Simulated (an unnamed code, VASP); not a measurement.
# CoSi2: VASP beside the unnamed code, part 2 of 2

Aim: how closely do two programs agree when they are given the same cell, functional and k mesh? The cell is taken from a series of runs on this material, whose earlier steps may have relaxed, scaled, displaced or heated it; both programs get it as it stands.

VASP 6.6.1 and the unnamed code.

So far: Starting point; the unnamed code: zone-centre phonons, PBE.

## Step 3: VASP: zone-centre phonons, PBE

Level of this step: PBE, no spin polarisation; plane waves and PAW (Co, Si) (VASP).

The same cell, functional, mesh and smearing now go to VASP, with its own data sets.

Lines of VASP's logs that name or quote its potential files are left out.

Contents of INCAR:

```
SYSTEM = CoSi2
PREC = Accurate
ENCUT = 600
EDIFF = 1E-08
NELM = 120
ISMEAR = 1
SIGMA = 0.2
LREAL = .FALSE.
ALGO = Normal
GGA = PE
NBANDS = 14
LASPH = .TRUE.
LORBIT = 11
LWAVE = .FALSE.
LCHARG = .FALSE.
ISIF = 2
IBRION = 8
GGA_COMPAT = .FALSE.
```

Contents of POSCAR:

```
CoSi2
1.0
    0.0000000000      2.6798236633      2.6798236633
    2.6798236633      0.0000000000      2.6798236633
    2.6798236633      2.6798236633      0.0000000000
Co Si
1 2
Direct
    0.0000000000      0.0000000000      0.0000000000
    0.2500000000      0.2500000000      0.2500000000
    0.7500000000      0.7500000000      0.7500000000
```

Contents of KPOINTS:

```
Automatic mesh
0
Gamma
6 6 6
0 0 0
```

The projector-augmented-wave data sets are Co and Si (PBE family, release 64).

On the command line:

```bash
> mpirun -np 1 vasp_std
```

Numbers of over 12 decimals in the logs are rounded to 6 here.

Log:

```text
[banner, memory and clock lines left out]
running    1 mpi-ranks, on    1 nodes
 distrk:  each k-point on    1 cores,    1 groups
 distr:  one band on    1 cores,    1 groups

 POSCAR found type information on POSCAR CoSi
 POSCAR found :  2 types and       3 ions
 LDA part: xc-table for (Slater+PW92), standard interpolation
 POSCAR, INCAR and KPOINTS ok, starting setup
 FFT: planning ... GRIDC
 FFT: planning ... GRID_SOFT
 FFT: planning ... GRID
 WAVECAR not read
 entering main loop
       N       E                     dE             d eps       ncg     rms          rms(c)
DAV:   1     0.703252767270E+02    0.70325E+02   -0.74766E+03   448   0.126E+03
DAV:   2    -0.165476374668E+02   -0.86873E+02   -0.79486E+02   460   0.239E+02
DAV:   3    -0.206039882245E+02   -0.40564E+01   -0.39161E+01   574   0.583E+01
DAV:   4    -0.206877429188E+02   -0.83755E-01   -0.83600E-01   546   0.765E+00
DAV:   5    -0.206900545496E+02   -0.23116E-02   -0.23111E-02   614   0.136E+00    0.143E+01
DAV:   6    -0.244324959999E+02   -0.37424E+01   -0.30158E+01   512   0.117E+02    0.179E+01
DAV:   7    -0.192981628856E+02    0.51343E+01   -0.12857E+01   566   0.922E+01    0.329E+00
DAV:   8    -0.193230729912E+02   -0.24910E-01   -0.98417E-01   560   0.750E+00    0.194E+00
DAV:   9    -0.192880070641E+02    0.35066E-01   -0.99391E-02   546   0.627E+00    0.453E-01
DAV:  10    -0.192881893070E+02   -0.18224E-03   -0.59165E-03   622   0.103E+00    0.908E-02
DAV:  11    -0.192881139802E+02    0.75327E-04   -0.47934E-04   616   0.416E-01    0.314E-02
DAV:  12    -0.192881397669E+02   -0.25787E-04   -0.56436E-05   490   0.568E-02    0.214E-02
DAV:  13    -0.192881389920E+02    0.77488E-06   -0.37786E-06   660   0.267E-02    0.532E-03
DAV:  14    -0.192881392207E+02   -0.22862E-06   -0.63029E-07   636   0.101E-02    0.314E-03
DAV:  15    -0.192881394286E+02   -0.20798E-06   -0.15400E-07   636   0.774E-03    0.721E-04
DAV:  16    -0.192881394511E+02   -0.22408E-07   -0.15144E-08   352   0.113E-03    0.305E-04
DAV:  17    -0.192881394418E+02    0.92223E-08   -0.30704E-09   296   0.708E-04
   1 F= -.19288139E+02 E0= -.19286733E+02  d E =-.421802E-02
 Linear response reoptimize wavefunctions to high precision
DAV:   1    -0.192881394436E+02   -0.17358E-08   -0.83996E-10   368   0.448E-04
DAV:   2    -0.192881394436E+02    0.11369E-10   -0.27503E-10   254   0.160E-04
 Linear response DOF=           2
 Linear response progress:
  Degree of freedom:   1/  2
       N       E                     dE             d eps       ncg     rms          rms(c)
RMM:   1    -0.175337214993E+00   -0.17534E+00   -0.13267E-01  1359   0.266E+00
RMM:   2    -0.171955059075E+00    0.33822E-02   -0.30674E-03  1209   0.709E-01    0.185E-01
RMM:   3    -0.171975851869E+00   -0.20793E-04   -0.52950E-04  1325   0.168E-01    0.108E-01
RMM:   4    -0.172635885747E+00   -0.66003E-03   -0.31444E-04  1383   0.126E-01    0.926E-03
RMM:   5    -0.172608613679E+00    0.27272E-04   -0.13663E-05  1376   0.327E-02    0.627E-03
RMM:   6    -0.172604469717E+00    0.41440E-05   -0.13911E-06  1213   0.128E-02    0.408E-03
RMM:   7    -0.172579774948E+00    0.24695E-04   -0.61110E-07  1412   0.657E-03    0.100E-03
RMM:   8    -0.172572038773E+00    0.77362E-05   -0.34180E-08  1415   0.181E-03    0.411E-04
RMM:   9    -0.172566501129E+00    0.55376E-05   -0.43859E-10  1293   0.560E-04    0.947E-05
RMM:  10    -0.172566624536E+00   -0.12341E-06   -0.58690E-10  1423   0.215E-04    0.270E-05
RMM:  11    -0.172566444000E+00    0.18054E-06   -0.33366E-11  1359   0.955E-05    0.110E-05
RMM:  12    -0.172566603392E+00   -0.15939E-06    0.14251E-10  1407   0.377E-05    0.328E-06
RMM:  13    -0.172566575363E+00    0.28029E-07    0.22950E-10  1528   0.148E-05    0.701E-07
RMM:  14    -0.172566577952E+00   -0.25886E-08    0.49063E-10  1381   0.516E-06    0.280E-07
 first order change of Fermi-energy   0.46875E-03
 force on displaced ion       1 direction 1 : -11.524   0.000   0.000
 Linear response progress:
  Degree of freedom:   2/  2
       N       E                     dE             d eps       ncg     rms          rms(c)
RMM:   1    -0.201531903037E-01   -0.20153E-01    0.31385E-02  3129   0.129E+00
RMM:   2    -0.178873902052E-01    0.22658E-02   -0.86804E-04  1854   0.560E-01    0.991E-02
RMM:   3    -0.181282164215E-01   -0.24083E-03   -0.54321E-04  2113   0.168E-01    0.533E-02
RMM:   4    -0.183552813126E-01   -0.22706E-03   -0.10387E-04  2029   0.728E-02    0.929E-03
RMM:   5    -0.183371954245E-01    0.18086E-04   -0.69741E-06  2167   0.205E-02    0.592E-03
RMM:   6    -0.183205262988E-01    0.16669E-04   -0.13773E-06  2057   0.925E-03    0.215E-03
RMM:   7    -0.183228928322E-01   -0.23665E-05   -0.47363E-07  1895   0.510E-03    0.687E-04
RMM:   8    -0.183282068402E-01   -0.53140E-05   -0.61475E-08  2117   0.184E-03    0.420E-04
RMM:   9    -0.183263537262E-01    0.18531E-05    0.18044E-08  2181   0.742E-04    0.713E-05
RMM:  10    -0.183266142209E-01   -0.26049E-06    0.98542E-09  2358   0.253E-04    0.290E-05
RMM:  11    -0.183265543556E-01    0.59865E-07    0.68043E-09  2284   0.718E-05    0.122E-05
RMM:  12    -0.183265492769E-01    0.50788E-08    0.50346E-09  2314   0.248E-05    0.431E-06
 first order change of Fermi-energy  -0.30905E-04
 force on displaced ion       2 direction 1 :  -8.220   0.000   0.000
 Linear response finished
```

Hardware: 1 MPI rank of Intel Xeon Platinum 8259CL at 2.50GHz (Skylake/Cascade Lake), shared host.

Parts of OUTCAR (step 3):

```text
ion  position               nearest neighbor table
   1  0.000  0.000  0.000-   3 2.32   3 2.32   3 2.32   2 2.32   3 2.32   2 2.32   2 2.32   2 2.32

  LATTYP: Found a face centered cubic cell.
 ALAT       =     5.3596473266

 Subroutine GETGRP returns: Found 48 space group operations
 (whereof 48 operations were pure point group operations)

The static configuration has the point symmetry O_h .

 Found     16 irreducible k-points:

   k-points           NKPTS =     16   k-points in BZ     NKDIM =     16   number of bands    NBANDS=     14

   dimension x,y,z NGX =    30 NGY =   30 NGZ =   30
   dimension x,y,z NGXF=    60 NGYF=   60 NGZF=   60

   ENCUT  =  600.0 eV  44.10 Ry    6.64 a.u.   7.57  7.57  7.57*2*pi/ulx,y,z

   NELECT =      17.0000    total number of electrons

 k-points in reciprocal lattice and weights: Automatic mesh
   0.00000000  0.00000000  0.00000000       0.005
   0.16666667  0.00000000  0.00000000       0.037
   0.33333333  0.00000000  0.00000000       0.037
   0.50000000  0.00000000  0.00000000       0.019
   0.16666667  0.16666667  0.00000000       0.028
   0.33333333  0.16666667  0.00000000       0.111
   0.50000000  0.16666667  0.00000000       0.111
  -0.33333333  0.16666667  0.00000000       0.111
  -0.16666667  0.16666667  0.00000000       0.056
[...]
-0.33333333  0.33333333  0.16666667       0.111
  -0.33333333  0.50000000  0.16666667       0.056

 average (electrostatic) potential at core
       1 -78.2781       2 -79.4797       3 -79.4797

  Total       -0.0255419     -0.0255419     -0.0255419      0.0000000      0.0000000      0.0000000
  in kB       -1.0632003     -1.0632003     -1.0632003      0.0000000      0.0000000      0.0000000
  external PRESSURE =      -1.0632003 kB  Pullay stress =       0.0000000 kB

  energy-cutoff  :      600.00
  volume of cell :       38.49
      direct lattice vectors                 reciprocal lattice vectors
     0.000000000  2.679823663  2.679823663    -0.186579441  0.186579441  0.186579441
     2.679823663  0.000000000  2.679823663     0.186579441 -0.186579441  0.186579441
     2.679823663  2.679823663  0.000000000     0.186579441  0.186579441 -0.186579441

 POSITION                                       TOTAL-FORCE (eV/Angst)
 -----------------------------------------------------------------------------------
      0.00000      0.00000      0.00000        -0.000000     -0.000000     -0.000000
      1.33991      1.33991      1.33991        -0.000000      0.000000      0.000000
      4.01974      4.01974      4.01974         0.000000      0.000000     -0.000000
 -----------------------------------------------------------------------------------
    total drift:                                0.000000     -0.000000     -0.000000

 Eigenvectors and eigenvalues of the dynamical matrix
 ----------------------------------------------------

   1 f  =    9.896562 THz    62.181934 2PiTHz  330.113779 cm-1    40.928874 meV
             X         Y         Z           dx          dy          dz
      0.000000  0.000000  0.000000    -0.613523    0.333450   -0.018347
      1.339912  1.339912  1.339912     0.444423   -0.241544    0.013291
      4.019735  4.019735  4.019735     0.444423   -0.241544    0.013291

   2 f  =    9.896562 THz    62.181934 2PiTHz  330.113779 cm-1    40.928874 meV
             X         Y         Z           dx          dy          dz
      0.000000  0.000000  0.000000     0.333441    0.613782    0.004993
      1.339912  1.339912  1.339912    -0.241538   -0.444611   -0.003617
      4.019735  4.019735  4.019735    -0.241538   -0.444611   -0.003617

   3 f  =    9.896562 THz    62.181934 2PiTHz  330.113779 cm-1    40.928874 meV
             X         Y         Z           dx          dy          dz
      0.000000  0.000000  0.000000     0.018505   -0.004372   -0.698265
      1.339912  1.339912  1.339912    -0.013405    0.003167    0.505809
      4.019735  4.019735  4.019735    -0.013405    0.003167    0.505809

   4 f  =    9.638799 THz    60.562360 2PiTHz  321.515727 cm-1    39.862852 meV
             X         Y         Z           dx          dy          dz
      0.000000  0.000000  0.000000     0.000000   -0.000000   -0.000000
      1.339912  1.339912  1.339912     0.659223    0.218272   -0.133348
      4.019735  4.019735  4.019735    -0.659223   -0.218272    0.133348

   5 f  =    9.638799 THz    60.562360 2PiTHz  321.515727 cm-1    39.862852 meV
             X         Y         Z           dx          dy          dz
      0.000000  0.000000  0.000000    -0.000000    0.000000    0.000000
      1.339912  1.339912  1.339912    -0.140442    0.000779   -0.693019
      4.019735  4.019735  4.019735     0.140442   -0.000779    0.693019

   6 f  =    9.638799 THz    60.562360 2PiTHz  321.515727 cm-1    39.862852 meV
             X         Y         Z           dx          dy          dz
      0.000000  0.000000  0.000000    -0.000000   -0.000000   -0.000000
      1.339912  1.339912  1.339912     0.213777   -0.672575   -0.044078
      4.019735  4.019735  4.019735    -0.213777    0.672575    0.044078

   7 f/i=    0.000614 THz     0.003856 2PiTHz    0.020471 cm-1     0.002538 meV
             X         Y         Z           dx          dy          dz
      0.000000  0.000000  0.000000     0.004487    0.043478    0.714250
      1.339912  1.339912  1.339912     0.003097    0.030011    0.493009
      4.019735  4.019735  4.019735     0.003097    0.030011    0.493009

   8 f/i=    0.000614 THz     0.003856 2PiTHz    0.020471 cm-1     0.002538 meV
             X         Y         Z           dx          dy          dz
      0.000000  0.000000  0.000000     0.147272    0.698917   -0.043470
      1.339912  1.339912  1.339912     0.101654    0.482425   -0.030005
      4.019735  4.019735  4.019735     0.101654    0.482425   -0.030005

   9 f/i=    0.000614 THz     0.003856 2PiTHz    0.020471 cm-1     0.002538 meV
             X         Y         Z           dx          dy          dz
      0.000000  0.000000  0.000000    -0.700254    0.147270   -0.004565
      1.339912  1.339912  1.339912    -0.483347    0.101652   -0.003151
      4.019735  4.019735  4.019735    -0.483347    0.101652   -0.003151

 ELASTIC MODULI CONTR FROM IONIC RELAXATION (kBar)
 Direction    XX          YY          ZZ          XY          YZ          ZX
 --------------------------------------------------------------------------------
 XX          -0.0000     -0.0000     -0.0000     -0.0000     -0.0000      0.0000
 YY          -0.0000     -0.0000     -0.0000     -0.0000     -0.0000     -0.0000
 ZZ          -0.0000     -0.0000     -0.0000     -0.0000     -0.0000      0.0000
 XY          -0.0000     -0.0000     -0.0000   -687.6146     -0.0000     -0.0000
 YZ          -0.0000     -0.0000     -0.0000     -0.0000   -687.6146     -0.0000
 ZX           0.0000     -0.0000      0.0000     -0.0000     -0.0000   -687.6146
 --------------------------------------------------------------------------------
```

This run has no spin polarisation, so a moment on Co, if there is one, isn't seen. Its electron count is odd, so without a moment it is a metal by construction. Energies printed during the response cycles are not total energies of the cell. The k-mesh is coarse for a metal.

## Step 4: Side by side

Known differences besides the potentials themselves: VASP's run holds the zone centre alone; the data sets hold 25 valence electrons in the unnamed code (on its default PAW (the set named soft_2) files) and 17 in VASP; the cutoff is 420 eV in the unnamed code and 600 eV in VASP. Total energies have different zeros and are not compared.

The two programs side by side:

```
                  quantity  unnamed  VASP  difference
optical mode 1 to 3 (cm⁻¹)   322.3  321.5     +0.23 %
optical mode 4 to 6 (cm⁻¹)   329.0  330.1     -0.35 %
```

Modes are paired by rising frequency, not by their patterns, so a pair may set unlike modes beside each other; they are those without the splitting of longitudinal modes.

## Step 5: Outcome

```
r.m.s. difference of the optical zone-centre modes, each program's sorted by frequency (zone-centre phonons, PBE) : 0.97 cm⁻¹
```

**Reading.** The r.m.s. difference of the optical zone-centre modes, each program's sorted by frequency is 0.97 cm⁻¹ (zone-centre phonons, PBE). The data sets hold unlike numbers of valence electrons (25 in the unnamed code and 17 in VASP), so part of the differences may come from the potentials. Such differences can come from data sets, numerical settings and the points named under the comparisons, not from the functional's error against experiment.

[Lines on the potential files, build, host, timing and source positions are cut from VASP's logs without a mark.]

[Logs are printed without paths, hosts, clocks, repeated set-up lines and the standing remarks that a program may print on its own settings, such as how far it seeks lower states.]

[Hosts, paths, dates, database ids (printed as entryN), source tags and the programs' standing remarks are cut or masked in the printed files.]

[VASP runs that did not converge can be left out without a line of their own.]
